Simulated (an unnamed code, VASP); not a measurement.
# Cross-check of RbBr between VASP and the unnamed code, part 2 of 2

One calculation is typed for both programs; each brings its own data sets and cutoff. How far apart do they land? The cell is taken from a series of VASP runs on this material, whose earlier steps may have relaxed, scaled or displaced it; both programs get it as it stands.

VASP 6.6.1 and the unnamed code.

So far. Step 2 (VASP: band structure, PBE): The run ends at a pressure of 0.85 GPa.

**6. VASP: band structure, r2SCAN**

Level of this step: r2SCAN; plane waves and PAW (Rb_sv, Br) (VASP).

The same path points are solved in both programs, so levels can be compared one by one.

Contents of INCAR:

```
SYSTEM = RbBr
PREC = Accurate
ENCUT = 350
EDIFF = 1E-06
NELM = 100
ISMEAR = 0
SIGMA = 0.03
LREAL = .FALSE.
ALGO = Normal
METAGGA = R2SCAN
LASPH = .TRUE.
NBANDS = 20
LORBIT = 11
LWAVE = .FALSE.
LCHARG = .FALSE.
KPAR = 4
```

Contents of POSCAR:

```
RbBr
1.0
    0.0000000000      3.4384000000      3.4384000000
    3.4384000000      0.0000000000      3.4384000000
    3.4384000000      3.4384000000      0.0000000000
Rb Br
1 1
Direct
    0.0000000000      0.0000000000      0.0000000000
    0.5000000000      0.5000000000      0.5000000000
```

Contents of KPOINTS:

```
Automatic mesh
0
Gamma
6 6 6
0 0 0
```

Contents of KPOINTS_OPT:

```
Line mode
10
Line-mode
Reciprocal
  0.00000000   0.00000000   0.00000000 GAMMA
  0.50000000   0.00000000   0.50000000 X

  0.50000000   0.00000000   0.50000000 X
  0.50000000   0.25000000   0.75000000 W

  0.50000000   0.25000000   0.75000000 W
  0.37500000   0.37500000   0.75000000 K

  0.37500000   0.37500000   0.75000000 K
  0.00000000   0.00000000   0.00000000 GAMMA

  0.00000000   0.00000000   0.00000000 GAMMA
  0.50000000   0.50000000   0.50000000 L

  0.50000000   0.50000000   0.50000000 L
  0.62500000   0.25000000   0.62500000 U

  0.62500000   0.25000000   0.62500000 U
  0.50000000   0.25000000   0.75000000 W

  0.50000000   0.25000000   0.75000000 W
  0.50000000   0.50000000   0.50000000 L

  0.50000000   0.50000000   0.50000000 L
  0.37500000   0.37500000   0.75000000 K

  0.62500000   0.25000000   0.62500000 U
  0.50000000   0.00000000   0.50000000 X
```

Potentials, in the order of the species: Rb_sv and Br (PBE family, release 64).

The run is started by

```
mpirun -np 4 vasp_std
```

Numbers of over 12 decimals in the logs are rounded to 6 here.

What it wrote:

```text
[banner, memory and clock lines left out]
running    4 mpi-ranks, on    1 nodes
[...]
|                                                                             |
|               ----> ADVICE to this user running VASP <----                  |
|                                                                             |
|     You enforced a specific xc type in the INCAR file but a different       |
|     [... a line on the potential file left out ...]
|     I HOPE YOU KNOW WHAT YOU ARE DOING!                                     |
|                                                                             |

 LDA part: xc-table for (None), standard interpolation
 POSCAR, INCAR and KPOINTS ok, starting setup
[...]
entering main loop
       N       E                     dE             d eps       ncg     rms          rms(c)
DAV:   1     0.337955826651E+02    0.33796E+02   -0.51704E+03   640   0.513E+02
DAV:   2    -0.314447159460E+02   -0.65240E+02   -0.61137E+02   812   0.124E+02
[...]
DAV:  13    -0.311527667382E+02   -0.10061E-05   -0.78885E-07   700   0.446E-03    0.277E-03
DAV:  14    -0.311527669712E+02   -0.23301E-06   -0.14952E-07   592   0.216E-03
   1 F= -.31152767E+02 E0= -.31152767E+02  d E =-.338456E-16
 Start KPOINTS_OPT (optional k-point list driver)
k-point batch [1-16\100]
       N       E                     dE             ncg
DAV:   1    -0.151053618240E+04   -0.56426E+04      640
DAV:   2    -0.257031619664E+04   -0.10598E+04      804
DAV:   3    -0.263177743330E+04   -0.61461E+02      828
DAV:   4    -0.263334314060E+04   -0.15657E+01      900
DAV:   5    -0.263336518399E+04   -0.22043E-01      868
DAV:   6    -0.263336534990E+04   -0.16591E-03      900
DAV:   7    -0.263336535093E+04   -0.10308E-05      784
DAV:   8    -0.263336535096E+04   -0.31561E-07      544
[...]
k-point batch [97-100\100]
       N       E                     dE             ncg
DAV:   1     0.435459174388E+04   -0.19725E+04      160
DAV:   2     0.408758403233E+04   -0.26701E+03      216
DAV:   3     0.407171977930E+04   -0.15864E+02      208
DAV:   4     0.407129916305E+04   -0.42062E+00      224
DAV:   5     0.407129052854E+04   -0.86345E-02      216
DAV:   6     0.407129047913E+04   -0.49410E-04      224
DAV:   7     0.407129047878E+04   -0.34847E-06      176
```

Hardware: 4 MPI ranks of Intel Xeon 6975P-C (Granite Rapids), shared host.

From OUTCAR (step 6):

```text
  Total        0.1567093      0.1567093      0.1567093      0.0000000      0.0000000     -0.0000000
  in kB        3.0882055      3.0882055      3.0882055      0.0000000      0.0000000     -0.0000000
  external PRESSURE =       3.0882055 kB  Pullay stress =       0.0000000 kB

 POSITION                                       TOTAL-FORCE (eV/Angst)
 -----------------------------------------------------------------------------------
      0.00000      0.00000      0.00000         0.000000      0.000000      0.000000
      3.43840      3.43840      3.43840        -0.000000     -0.000000     -0.000000
 -----------------------------------------------------------------------------------
    total drift:                                0.000000      0.000000      0.000000

  FREE ENERGIE OF THE ION-ELECTRON SYSTEM (eV)
  ---------------------------------------------------
  free  energy   TOTEN  =       -31.1527669712 eV

  energy  without entropy=      -31.1527669712  energy(sigma->0) =      -31.15276697

[... 2 parts as in an earlier step ...]

[... 1 further part left out ...]
[key lines of the parts left out:]
E-fermi :  -2.0324
```

The run ends at a pressure of 0.31 GPa.

**7. The unnamed code: band structure, r2SCAN**

The same cell, functional, mesh and smearing now go to the unnamed code, which takes its cutoff from its data sets.

The cell is taken from a series of VASP runs on this material, whose earlier steps may have relaxed, scaled or displaced it; both programs get it as it stands.

Contents of input.yaml:

```yaml
crystal:
  lattice:
    - [0.0, 3.4384, 3.4384]
    - [3.4384, 0.0, 3.4384]
    - [3.4384, 3.4384, 0.0]
  atoms:
    - { symbol: Rb, position: [0.0, 0.0, 0.0] }
    - { symbol: Br, position: [0.5, 0.5, 0.5] }
hamiltonian:
  xc: r2scan
  pseudopotentials: { kind: paw }
kpoints:
  mp_grid: { grid: [6, 6, 6] }
  band_path:
    path:
      - [0.0, 0.0, 0.0]
      - [0.16667, 0.0, 0.16667]
      - [0.33333, 0.0, 0.33333]
      - [0.5, 0.0, 0.5]
      - [0.5, 0.08333, 0.58333]
      - [0.5, 0.19444, 0.69444]
      - [0.5, 0.25, 0.75]
      - [0.45833, 0.29167, 0.75]
      - [0.40278, 0.34722, 0.75]
      - [0.375, 0.375, 0.75]
      - [0.20833, 0.20833, 0.41667]
      - [0.08333, 0.08333, 0.16667]
      - [0.0, 0.0, 0.0]
      - [0.22222, 0.22222, 0.22222]
      - [0.38889, 0.38889, 0.38889]
      - [0.51389, 0.47222, 0.51389]
      - [0.55556, 0.38889, 0.55556]
      - [0.61111, 0.27778, 0.61111]
      - [0.61111, 0.25, 0.63889]
      - [0.56944, 0.25, 0.68056]
      - [0.51389, 0.25, 0.73611]
      - [0.5, 0.27778, 0.72222]
      - [0.5, 0.38889, 0.61111]
      - [0.5, 0.47222, 0.52778]
      - [0.48611, 0.48611, 0.52778]
      - [0.43056, 0.43056, 0.63889]
      - [0.38889, 0.38889, 0.72222]
      - [0.59722, 0.19444, 0.59722]
      - [0.55556, 0.11111, 0.55556]
      - [0.5, 0.0, 0.5]
    npoints: 1
scf:
  occupations: { method: gaussian, width: 0.03 }
  n_extra_bands: 7
output:
  forces: true
  stress: true
  eigenvalues: true
```

The run is started by

```
dft run input.yaml --threads 2 --pin off --max-ram 4608MiB --backend cpu --events-out ev --progress --plain --runs-dir out
```

What it wrote:

```text
[...]
Crystal: 2 atoms, lattice volume = 81.302 Å³
Basis set: ecut = 500 eV, 2085 PW (Γ), exchange–correlation on 144×144×144 points (64 copies of the dense FFT grid, shifted against one another)
Bands: 15, of which v1, the nominal top of the filled ones, is band 8 counted from 1 (7 counted from 0)
Symmetry: 48 space group operations
[...]
k-points: 16 of 216
[...]
k-point 0: bands = [... 4 lower, -7.9731, 0.7481, 0.7481, 0.7481, 5.6918, 8.6280, 8.6280, 8.6280, ... 3 higher]
  k-point 1: bands = [... 4 lower, -7.9599, 0.4618, 0.6586, 0.6586, 6.3184, 8.4381, 8.9655, 8.9655, ... 3 higher]
  k-point 2: bands = [... 4 lower, -7.9339, -0.0054, 0.4899, 0.4899, 7.5221, 8.5642, 9.9089, 9.9089, ... 3 higher]
  k-point 15: bands = [... 4 lower, -7.9750, 0.3292, 0.3528, 0.4852, 7.5307, 9.2222, 9.4087, 10.5161, ... 3 higher]
[key lines of the parts left out:]
SCF converged after 6 iterations
Free energy (F): -6074.831310 eV
Fermi energy:    3.220049 eV
P = ⅓ Tr σ = 0.3159 GPa (3.159 kbar)
```

The job ended after 3 s (2 threads of Arm Neoverse V1, shared host; peak memory 0.49 GiB).

**8. Side by side**

What differs besides the data sets and the points named for the pairs above, as far as they apply: VASP keeps PBE cores, the unnamed code makes them for the functional; the cutoff is 500 eV in the unnamed code and 350 eV in VASP. Total energies have different zeros and are not compared.

Compared:

```csv
quantity,unnamed code,VASP,difference
pressure (GPa),0.32,0.31,+0.01
gap over the path points (eV),4.944,4.943,+0.001
```

Levels at points of the path, from each program's valence-band top (eV; 4 filled, then empty):

```csv
k (reciprocal lattice),unnamed code,VASP
0.000 0.000 0.000,-8.72 0.00 0.00 0.00 4.94 7.88 7.88,-8.70 0.00 0.00 0.00 4.94 7.88 7.88
0.167 0.000 0.167,-8.70 -0.40 -0.05 -0.05 5.68 7.20 8.59,-8.68 -0.40 -0.05 -0.05 5.68 7.20 8.59
0.333 0.000 0.333,-8.77 -0.60 -0.13 -0.13 6.38 6.99 9.70,-8.76 -0.60 -0.13 -0.13 6.38 6.99 9.70
0.500 0.000 0.500,-8.79 -0.48 -0.16 -0.16 6.07 7.91 9.67,-8.77 -0.48 -0.16 -0.16 6.07 7.91 9.67
0.500 0.083 0.583,-8.77 -0.46 -0.24 -0.19 6.26 8.14 9.30,-8.75 -0.46 -0.24 -0.19 6.26 8.14 9.30
0.500 0.194 0.694,-8.71 -0.43 -0.40 -0.29 7.02 8.17 8.84,-8.69 -0.44 -0.40 -0.29 7.02 8.17 8.85
0.500 0.250 0.750,-8.70 -0.47 -0.35 -0.35 7.56 7.56 9.10,-8.68 -0.47 -0.35 -0.35 7.56 7.56 9.10
0.458 0.292 0.750,-8.71 -0.47 -0.38 -0.30 7.17 8.02 9.00,-8.69 -0.47 -0.38 -0.30 7.17 8.02 9.01
0.403 0.347 0.750,-8.73 -0.48 -0.41 -0.26 6.86 8.55 8.92,-8.72 -0.48 -0.41 -0.26 6.86 8.55 8.92
0.375 0.375 0.750,-8.75 -0.48 -0.41 -0.26 6.82 8.64 8.91,-8.73 -0.48 -0.41 -0.26 6.82 8.64 8.92
```

Among the levels compared at these points, filled levels agree within 17 meV and empty ones within 7 meV. The unnamed code's pressure holds a Pulay correction of 0.02 GPa; VASP's holds none.

**9. Further runs**

Further runs change the set-up of one program: the unnamed code's method, potentials or start, or VASP's data sets, cutoff or form of LDA. The table gives the unnamed code less VASP for each quantity, since a change that brings one quantity closer may part another.

```csv
run,pressure (GPa),gap over the path points (eV)
as above,0.0070,6.0e-4
The unnamed code's all-electron LAPW method,0.0022,2.0e-4
```

The further unnamed-code run took 5.1 s on 2 threads of Arm Neoverse V1, shared host.

**10. The unnamed code: band structure, r2SCAN, spin-orbit coupling**

The same path points are solved in both programs, so levels can be compared one by one.

The cell is taken from a series of VASP runs on this material, whose earlier steps may have relaxed, scaled or displaced it; both programs get it as it stands.

Changes to input.yaml since step 7:

```diff
@@ -10,3 +10,6 @@
   xc: r2scan
-  pseudopotentials: { kind: paw }
+  pseudopotentials: { kind: paw_fr }
+magnetization:
+  noncollinear: true
+  spin_orbit: true
 kpoints:
@@ -48,3 +51,3 @@
   occupations: { method: gaussian, width: 0.03 }
-  n_extra_bands: 7
+  n_extra_bands: 14
 output:
@@ -53 +56,5 @@
   eigenvalues: true
+  write_density: true
+  write_potential: true
+  elf: true
+  volumetric_format: npy
```

What it wrote:

```text
[...]
non-collinear run that drives no moment, with spin-orbit: no starting moment large enough to seed its density (crystal.atoms[].spin), no starting occupations that ask for one, no magnetisation constraint and no magnetic field, so the semilocal B_xc is pinned to zero
Crystal: 2 atoms, lattice volume = 81.302 Å³
[...]
k-point 0: bands = [... 12 lower, 0.9067, 0.9067, 0.9067, 0.9067, 5.6921, 5.6921, 8.6227, 8.6227, ... 10 higher]
  k-point 1: bands = [... 12 lower, 0.6937, 0.6937, 0.8126, 0.8126, 6.3189, 6.3189, 8.4372, 8.4372, ... 10 higher]
  k-point 2: bands = [... 12 lower, 0.4236, 0.4236, 0.6360, 0.6360, 7.5213, 7.5213, 8.5628, 8.5628, ... 10 higher]
  k-point 15: bands = [... 12 lower, 0.4655, 0.4655, 0.5850, 0.5850, 7.5298, 7.5298, 9.2189, 9.2189, ... 10 higher]
[key lines of the parts left out:]
SCF converged after 7 iterations
Magnetization: |M| = 0.0000 μB,  M = (+0.0000, +0.0000, +0.0000) μB
Free energy (F): -6067.363172 eV
Fermi energy:    3.299473 eV
P = ⅓ Tr σ = 0.3158 GPa (3.158 kbar)
```

Run time: 18 s. Hardware: 2 threads; peak memory 0.67 GiB; 35 s of CPU time.

**11. VASP: band structure, r2SCAN, spin-orbit coupling**

The same cell, functional, mesh and smearing now go to VASP, with its own data sets and cutoff.

Changes to INCAR since step 6:

```diff
@@ -11,3 +11,7 @@
 LASPH = .TRUE.
-NBANDS = 20
+LNONCOLLINEAR = .TRUE.
+MAGMOM = 0 0 0 0 0 0
+NBANDS = 28
+GGA_COMPAT = .FALSE.
+LSORBIT = .TRUE.
 LORBIT = 11
```

POSCAR is that of step 6.

KPOINTS is that of step 6.

KPOINTS_OPT is that of step 6.

The run is started by

```
mpirun -np 4 vasp_ncl
```

What it wrote:

```text
[banner, memory and clock lines left out]
running    4 mpi-ranks, on    1 nodes
[...]
[... a notice as in an earlier step ...]

 LDA part: xc-table for (None), standard interpolation
 POSCAR, INCAR and KPOINTS ok, starting setup
[...]
entering main loop
       N       E                     dE             d eps       ncg     rms          rms(c)
DAV:   1     0.511716236898E+02    0.51172E+02   -0.52682E+03   896   0.723E+02
DAV:   2    -0.292491557024E+02   -0.80421E+02   -0.76701E+02  1200   0.172E+02
DAV:   3    -0.356466478743E+02   -0.63975E+01   -0.63696E+01  1408   0.465E+01
DAV:   4    -0.357723980029E+02   -0.12575E+00   -0.12550E+00  1276   0.599E+00
[...]
DAV:  11    -0.312009998285E+02   -0.25520E-03   -0.26862E-04  1044   0.104E-01    0.273E-02
DAV:  12    -0.312010367814E+02   -0.36953E-04   -0.34800E-05   956   0.478E-02    0.589E-03
DAV:  13    -0.312010376287E+02   -0.84731E-06   -0.33797E-06  1124   0.101E-02
   1 F= -.31201038E+02 E0= -.31201038E+02  d E =-.225001E-20  mag=     0.0000     0.0000     0.0000
 Start KPOINTS_OPT (optional k-point list driver)
k-point batch [1-16\100]
       N       E                     dE             ncg
DAV:   1    -0.119671666174E+04   -0.52027E+04      896
DAV:   2    -0.252338916318E+04   -0.13267E+04     1152
DAV:   3    -0.263251196185E+04   -0.10912E+03     1328
DAV:   4    -0.263435480292E+04   -0.18428E+01     1252
DAV:   5    -0.263438961108E+04   -0.34808E-01     1200
DAV:   6    -0.263439067165E+04   -0.10606E-02     1308
DAV:   7    -0.263439067808E+04   -0.64333E-05     1144
DAV:   8    -0.263439067814E+04   -0.58646E-07      900
[...]
k-point batch [97-100\100]
       N       E                     dE             ncg
DAV:   1     0.408277459510E+04   -0.18262E+04      224
DAV:   2     0.376556374678E+04   -0.31721E+03      288
DAV:   3     0.374114023215E+04   -0.24424E+02      344
DAV:   4     0.374077026106E+04   -0.36997E+00      320
DAV:   5     0.374076309944E+04   -0.71616E-02      324
DAV:   6     0.374076288754E+04   -0.21190E-03      344
DAV:   7     0.374076288675E+04   -0.79386E-06      292
```

OUTCAR, selected parts (step 11):

```text
  Total        0.1598289      0.1598289      0.1598289      0.0000000      0.0000000     -0.0000000
  in kB        3.1496828      3.1496828      3.1496828      0.0000000      0.0000000     -0.0000000
  external PRESSURE =       3.1496828 kB  Pullay stress =       0.0000000 kB

 POSITION                                       TOTAL-FORCE (eV/Angst)
 -----------------------------------------------------------------------------------
      0.00000      0.00000      0.00000        -0.000000     -0.000000     -0.000000
      3.43840      3.43840      3.43840         0.000000      0.000000      0.000000
 -----------------------------------------------------------------------------------
    total drift:                                0.000000      0.000000      0.000000

  FREE ENERGIE OF THE ION-ELECTRON SYSTEM (eV)
  ---------------------------------------------------
  free  energy   TOTEN  =       -31.2010376287 eV

  energy  without entropy=      -31.2010376287  energy(sigma->0) =      -31.20103763

 magnetization (x)
# of ion       s       p       d       tot
------------------------------------------
    1        0.000   0.000   0.000   0.000
    2        0.000   0.000   0.000   0.000
--------------------------------------------------
tot          0.000   0.000   0.000   0.000

 magnetization (y)
# of ion       s       p       d       tot
------------------------------------------
    1        0.000   0.000   0.000   0.000
    2        0.000   0.000   0.000   0.000
--------------------------------------------------
tot          0.000   0.000   0.000   0.000

 magnetization (z)
# of ion       s       p       d       tot
------------------------------------------
    1        0.000   0.000  -0.000   0.000
    2       -0.000   0.000  -0.000  -0.000
--------------------------------------------------
tot          0.000   0.000  -0.000   0.000

[... 1 part as in an earlier step ...]

[... 2 further parts left out ...]
[key lines of the parts left out:]
E-fermi :  -1.8496
```

The run ends at a pressure of 0.31 GPa.

**12. Side by side**

What differs besides the data sets and the points named for the pairs above, as far as they apply: spin-orbit coupling enters by fully relativistic files in the unnamed code and inside the spheres in VASP. Total energies have different zeros and are not compared.

Compared:

```csv
quantity,unnamed code,VASP,difference
pressure (GPa),0.32,0.31,0.00
gap over the path points (eV),4.785,4.782,+0.003
```

Levels at points of the path, from each program's valence-band top (eV; 8 filled, then empty):

```csv
k (reciprocal lattice),unnamed code,VASP
0.000 0.000 0.000,-8.60 -8.60 -0.49 -0.49 0.00 0.00 0.00 0.00 4.79 4.79 7.72 7.72 7.72 7.72,-8.58 -8.58 -0.49 -0.49 0.00 0.00 0.00 0.00 4.78 4.78 7.71 7.71 7.71 7.71
0.167 0.000 0.167,-8.59 -8.59 -0.70 -0.70 -0.24 -0.24 -0.06 -0.06 5.53 5.53 7.04 7.04 8.42 8.42,-8.57 -8.57 -0.70 -0.70 -0.24 -0.24 -0.06 -0.06 5.52 5.52 7.04 7.04 8.41 8.41
0.333 0.000 0.333,-8.65 -8.65 -0.85 -0.85 -0.37 -0.37 -0.13 -0.13 6.22 6.22 6.83 6.83 9.54 9.54,-8.64 -8.64 -0.85 -0.85 -0.37 -0.37 -0.14 -0.14 6.22 6.22 6.83 6.83 9.54 9.54
0.500 0.000 0.500,-8.67 -8.67 -0.76 -0.76 -0.37 -0.37 -0.16 -0.16 5.91 5.91 7.75 7.75 9.51 9.51,-8.66 -8.66 -0.76 -0.76 -0.37 -0.37 -0.16 -0.16 5.91 5.91 7.75 7.75 9.51 9.51
0.500 0.083 0.583,-8.66 -8.66 -0.77 -0.77 -0.40 -0.40 -0.22 -0.22 6.10 6.10 7.98 7.98 9.14 9.14,-8.65 -8.65 -0.77 -0.77 -0.40 -0.40 -0.22 -0.22 6.10 6.10 7.98 7.98 9.14 9.14
0.500 0.194 0.694,-8.63 -8.63 -0.82 -0.82 -0.44 -0.44 -0.35 -0.35 6.86 6.86 8.01 8.01 8.69 8.69,-8.62 -8.62 -0.82 -0.82 -0.44 -0.44 -0.35 -0.35 6.86 6.86 8.01 8.01 8.69 8.69
0.500 0.250 0.750,-8.62 -8.62 -0.83 -0.83 -0.43 -0.43 -0.39 -0.39 7.39 7.39 7.42 7.42 8.94 8.94,-8.61 -8.61 -0.83 -0.83 -0.43 -0.43 -0.39 -0.39 7.39 7.39 7.42 7.42 8.94 8.94
0.458 0.292 0.750,-8.63 -8.63 -0.83 -0.83 -0.45 -0.45 -0.36 -0.36 7.01 7.01 7.86 7.86 8.84 8.84,-8.61 -8.61 -0.83 -0.83 -0.45 -0.45 -0.36 -0.36 7.01 7.01 7.86 7.86 8.84 8.84
0.403 0.347 0.750,-8.64 -8.64 -0.83 -0.83 -0.47 -0.47 -0.33 -0.33 6.70 6.70 8.38 8.38 8.76 8.76,-8.62 -8.62 -0.83 -0.83 -0.47 -0.47 -0.33 -0.33 6.70 6.70 8.38 8.38 8.77 8.77
0.375 0.375 0.750,-8.64 -8.64 -0.83 -0.83 -0.48 -0.48 -0.32 -0.32 6.66 6.66 8.48 8.48 8.76 8.76,-8.62 -8.62 -0.83 -0.83 -0.48 -0.48 -0.32 -0.32 6.66 6.66 8.48 8.48 8.76 8.76
```

Among the levels compared at these points, filled levels agree within 15 meV and empty ones within 5 meV. The unnamed code's pressure holds a Pulay correction of 0.02 GPa; VASP's holds none.

**13. Summary of results**

| Property | Result |
| --- | --- |
| difference in gap over the path points (band structure, PBE) | 0.0027 eV |
| difference in gap over the path points (band structure, r2SCAN) | 6.0e-4 eV |
| difference in gap over the path points (band structure, r2SCAN, spin-orbit coupling) | 0.0032 eV |

What this shows: The difference in gap over the path points is 0.0032 eV (band structure, r2SCAN, spin-orbit coupling), within the 0.08 eV picked in this series as the mark of a large difference. Band structure, PBE, the unnamed code's all-electron LAPW method: the difference in pressure goes from -0.0071 to -0.0099 GPa. Band structure, r2SCAN, the unnamed code's all-electron LAPW method: the difference in pressure goes from 0.0070 to 0.0022 GPa; the difference in gap over the path points goes from 6.0e-4 to 2.0e-4 eV. 5 further runs of this series are not shown here. Such differences can come from data sets, numerical settings and the points named under the comparisons, not from the functional's error against experiment.

[Lines on the potential files, build, host, timing and source positions are cut from VASP's logs without a mark.]

[Logs are printed without paths, hosts, clocks, repeated set-up lines and the standing remarks that a program may print on its own settings, such as how far it seeks lower states.]

[Hosts, paths, dates, database ids (printed as entryN), source tags and the programs' standing remarks are cut or masked in the printed files.]
